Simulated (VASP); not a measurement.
# Si (P6_3/mmc) in VASP: further runs, part 2 of 2

VASP 6.6.1. Earlier steps stand in the parts before.

## 5. Single point, BLYP

This run uses another cell than the first one, of 20.13 Å³/atom, 0.967 times its volume.

INCAR

```
PREC     = Accurate       # precision mode
ENCUT    = 520            # plane-wave cutoff, eV
EDIFF    = 1E-6           # SCF threshold, eV
ISMEAR   = -1             # smearing method
SIGMA    = 0.05           # smearing width, eV
LREAL    = False          # projectors in reciprocal space
LASPH    = True           # aspherical terms in the spheres
NELM     = 80             # most SCF steps
ALGO     = Normal         # electronic algorithm
ISIF     = 2              # what is computed and relaxed
LWAVE    = False          # write WAVECAR
LCHARG   = False          # write CHGCAR
GGA      = B5             # functional
ALDAX    = 1.0          
AGGAX    = 1.0          
AGGAC    = 1.0          
ALDAC    = 0.0          
NBANDS   = 16             # bands
```

KPOINTS

```
regular mesh
0
Gamma
  8 8 4
```

POSCAR

```
Si
1.0
    3.8313174605      0.0000000000      0.0000000000
   -1.9156587303      3.3180182508      0.0000000000
    0.0000000000      0.0000000000      6.3326220002
Si
4
Direct
    0.6666666667      0.3333333333      0.9369905000
    0.3333333333      0.6666666667      0.4369905000
    0.6666666667      0.3333333333      0.5630095000
    0.3333333333      0.6666666667      0.0630095000
```

Potentials or basis: VASP PAW PBE potentials, release 64 (Si).

Started as:

```sh
> cat potpaw_PBE.64/Si/POTCAR > POTCAR
> mpirun -np 1 vasp_std > vasp.out
```

OUTCAR:

```text
PREC = Accurate
   ENCUT = 520
   EDIFF = 1E-6
   ISMEAR = -1
   LREAL = False
   LASPH = True
   NELM = 80
   ISIF = 2
   GGA = B5

 ion  position               nearest neighbor table
   1  0.667  0.333  0.937-   4 2.35   4 2.35   4 2.35   3 2.37
   2  0.333  0.667  0.437-   3 2.35   3 2.35   3 2.35   4 2.37
   3  0.667  0.333  0.563-   2 2.35   2 2.35   2 2.35   1 2.37
   4  0.333  0.667  0.063-   1 2.35   1 2.35   1 2.35   2 2.37

  LATTYP: Found a hexagonal cell.
 ALAT       =     3.8313174605
 C/A-ratio  =     1.6528575524

  Lattice vectors:

 A1 = (   3.8313174605,   0.0000000000,   0.0000000000)
 A2 = (  -1.9156587303,   3.3180182508,   0.0000000000)
 A3 = (   0.0000000000,   0.0000000000,   6.3326220002)

Analysis of symmetry for initial positions (statically):
=====================================================================
 Subroutine PRICEL returns:
 Original cell was already a primitive cell.

 Routine SETGRP: Setting up the symmetry group for a
 hexagonal supercell.

 Subroutine GETGRP returns: Found 24 space group operations
 (whereof 12 operations were pure point group operations)
 out of a pool of 24 trial point group operations.

The static configuration has the point symmetry D_3d.
 The point group associated with its full space group is D_6h.

Analysis of symmetry for dynamics (positions and initial velocities):
=====================================================================
 Subroutine PRICEL returns:
 Original cell was already a primitive cell.

 Routine SETGRP: Setting up the symmetry group for a
 hexagonal supercell.

 Subroutine GETGRP returns: Found 24 space group operations
 (whereof 12 operations were pure point group operations)
 out of a pool of 24 trial point group operations.

The dynamic configuration has the point symmetry D_3d.
 The point group associated with its full space group is D_6h.

 Subroutine INISYM returns: Found 24 space group operations
[... 121 lines left out ...]
     AMIX_MAG =   1.60;   BMIX_MAG =  1.00
  volume/ion in A,a.u.               =      20.13       135.81
  Fermi-wavevector in a.u.,A,eV,Ry     =   0.955384  1.805414 12.418837  0.912759
  Thomas-Fermi vector in A             =   2.084217
   LORBIT       =      0    0 simple, 1 ext, 2 COOP (PROOUT), +10 PAW based schemes
   GGA     = B5    functional components
   LHFCALC =     F    Hartree Fock is set to
   AEXX    =    0.0000 exact exchange contribution
   IVDW    =     0    specifies the selected vdW correction
   LEPSILON=     F    determine dielectric tensor
   LRPA    =     F    only Hartree local field effects (RPA)
 non-spin polarized calculation
  energy-cutoff  :      520.00
  volume of cell :       80.50
 maximum number of plane-waves:      2200
   NGX = 15   NGY = 15   NGZ = 23

 number of electron      15.9999999 magnetization

 Free energy of the ion-electron system (eV)
  ---------------------------------------------------
  ext. energy  EPLUGINS =         0.00000000
  ---------------------------------------------------
  free energy    TOTEN  =       -18.86010450 eV

  energy without entropy =      -18.86008156  energy(sigma->0) =      -18.86009303

 E-fermi :   6.7251     XC(G=0):  -8.7259

 val. band max:        6.4100539945   @ k =   0.0000   0.0000   0.0000
 cond. band min:       7.0686546120   @ k =   0.5000   0.0000   0.0000
 fundamental gap:      0.6586006175
 Fermi energy:         6.7250852369

 k-point     1 :       0.0000    0.0000    0.0000
  band No.  band energies     occupation
      1      -5.6810      2.00000
      2      -3.4392      2.00000
      3      -0.6797      2.00000
      4       4.9387      2.00000
      5       4.9387      2.00000
      6       6.0740      2.00000
[... 433 lines left out ...]
      3       0.0958      2.00000
      4       0.0958      2.00000
      5       3.8236      2.00000
      6       3.8236      2.00000
[... 8 lines left out ...]
     15      14.3614      0.00000
     16      14.3614      0.00000

 [... further k-points ...]

------------------------ aborting loop because EDIFF is reached ----------------------------------------

  FORCE on cell =-STRESS in cart. coord.  units (eV):
  Direction    XX          YY          ZZ          XY          YZ          ZX
  --------------------------------------------------------------------------------------
  -------------------------------------------------------------------------------------
  Total        2.2737252      2.2737252      2.3310711     -0.0000000      0.0000000      0.0000000
  in kB       45.2520316     45.2520316     46.3933388     -0.0000000      0.0000000      0.0000000
  external PRESSURE =      45.6324673 kB  Pullay stress =       0.0000000 kB

 VOLUME and BASIS-vectors are now :
 -----------------------------------------------------------------------------
  energy-cutoff  :      520.00
  volume of cell :       80.50
      direct lattice vectors                 reciprocal lattice vectors
     3.831317461  0.000000000  0.000000000     0.261006823  0.150692360  0.000000000
    -1.915658730  3.318018251  0.000000000     0.000000000  0.301384720  0.000000000
     0.000000000  0.000000000  6.332622000     0.000000000  0.000000000  0.157912473

 POSITION                                       TOTAL-FORCE (eV/Angst)
 -----------------------------------------------------------------------------------
      1.91566      1.10601      5.93361         0.000000     -0.000000      0.003720
     -0.00000      2.21201      2.76730        -0.000000      0.000000      0.003720
      1.91566      1.10601      3.56533         0.000000     -0.000000     -0.003720
     -0.00000      2.21201      0.39902        -0.000000      0.000000     -0.003720
 -----------------------------------------------------------------------------------
    total drift:                                0.000000     -0.000000      0.000000

  FREE ENERGIE OF THE ION-ELECTRON SYSTEM (eV)
  ---------------------------------------------------
  free  energy   TOTEN  =       -18.8601044975 eV

  energy  without entropy=      -18.8600815616  energy(sigma->0) =      -18.86009303
```

OSZICAR:

```text
N       E                     dE             d eps       ncg     rms          rms(c)
DAV:   1     0.298181986400E+02    0.29818E+02   -0.59757E+03   960   0.815E+02
DAV:   2    -0.173624363899E+02   -0.47181E+02   -0.42541E+02  1336   0.121E+02
DAV:   3    -0.191650872787E+02   -0.18027E+01   -0.17895E+01  1312   0.228E+01
DAV:   4    -0.191877617723E+02   -0.22674E-01   -0.22670E-01  1192   0.330E+00
DAV:   5    -0.191882152260E+02   -0.45345E-03   -0.45342E-03  1320   0.437E-01    0.551E+00
DAV:   6    -0.189639640299E+02    0.22425E+00   -0.16987E-01  1128   0.196E+00    0.348E+00
DAV:   7    -0.188592804016E+02    0.10468E+00   -0.39050E-01  1192   0.296E+00    0.436E-01
DAV:   8    -0.188604917773E+02   -0.12114E-02   -0.23663E-02  1040   0.771E-01    0.138E-01
DAV:   9    -0.188600404905E+02    0.45129E-03   -0.11178E-03  1288   0.179E-01    0.461E-02
DAV:  10    -0.188601037767E+02   -0.63286E-04   -0.11122E-04  1120   0.639E-02    0.269E-02
DAV:  11    -0.188601044975E+02   -0.72079E-06   -0.40727E-06  1320   0.133E-02
   1 F= -.18860104E+02 E0= -.18860093E+02  d E =-.229359E-04
```

Run time: 40 s. Hardware: 1 thread of AMD EPYC 7R43 (Zen 3), shared host; peak memory 0.14 GiB.

Results:

```yaml
Free_energy: -18.8601 eV
Pressure: 4.6 GPa
Largest_force: 0.004 eV/Å
Band_gap_on_the_k_mesh: 0.66 eV, indirect (least direct gap 1.17 eV)
```

Forces on the atoms (eV/Å):
```
Si   0.000  0.000  0.004
Si   0.000  0.000  0.004
Si   0.000  0.000 -0.004
Si   0.000  0.000 -0.004
```

Stress tensor (GPa, compression positive):
```
4.53 0.00 0.00
0.00 4.53 0.00
0.00 0.00 4.64
```

Caveat: the PAW data sets were made with another functional, which shifts forces and pressure a little.

## 6. The runs side by side

```csv
level,cell,gap on the mesh (eV),pressure (GPa)
RPBE,"a = 3.876, b = 3.876, c = 6.397 Å, angles 90.0, 90.0, 120.0°, 4 atoms",0.55,-0.2
BLYP+D3(BJ),"a = 3.811, b = 3.811, c = 6.311 Å, angles 90.0, 90.0, 120.0°, 4 atoms",0.64,0.2
BLYP+D4,"a = 3.818, b = 3.818, c = 6.320 Å, angles 90.0, 90.0, 120.0°, 4 atoms",0.65,0.2
BLYP,"a = 3.831, b = 3.831, c = 6.333 Å, angles 90.0, 90.0, 120.0°, 4 atoms",0.66,4.6
```

Alike in all rows: task single point; potentials or basis VASP PAW PBE potentials, release 64 (Si); no spin polarisation; k mesh 8 × 8 × 4; cutoff (eV) 520; smearing fermi-dirac 0.05 eV.

Caveats: the PAW data sets were made with another functional, which shifts forces and pressure a little.

Total energies depend on the potentials used, so only differences within one code and one set of settings carry meaning.
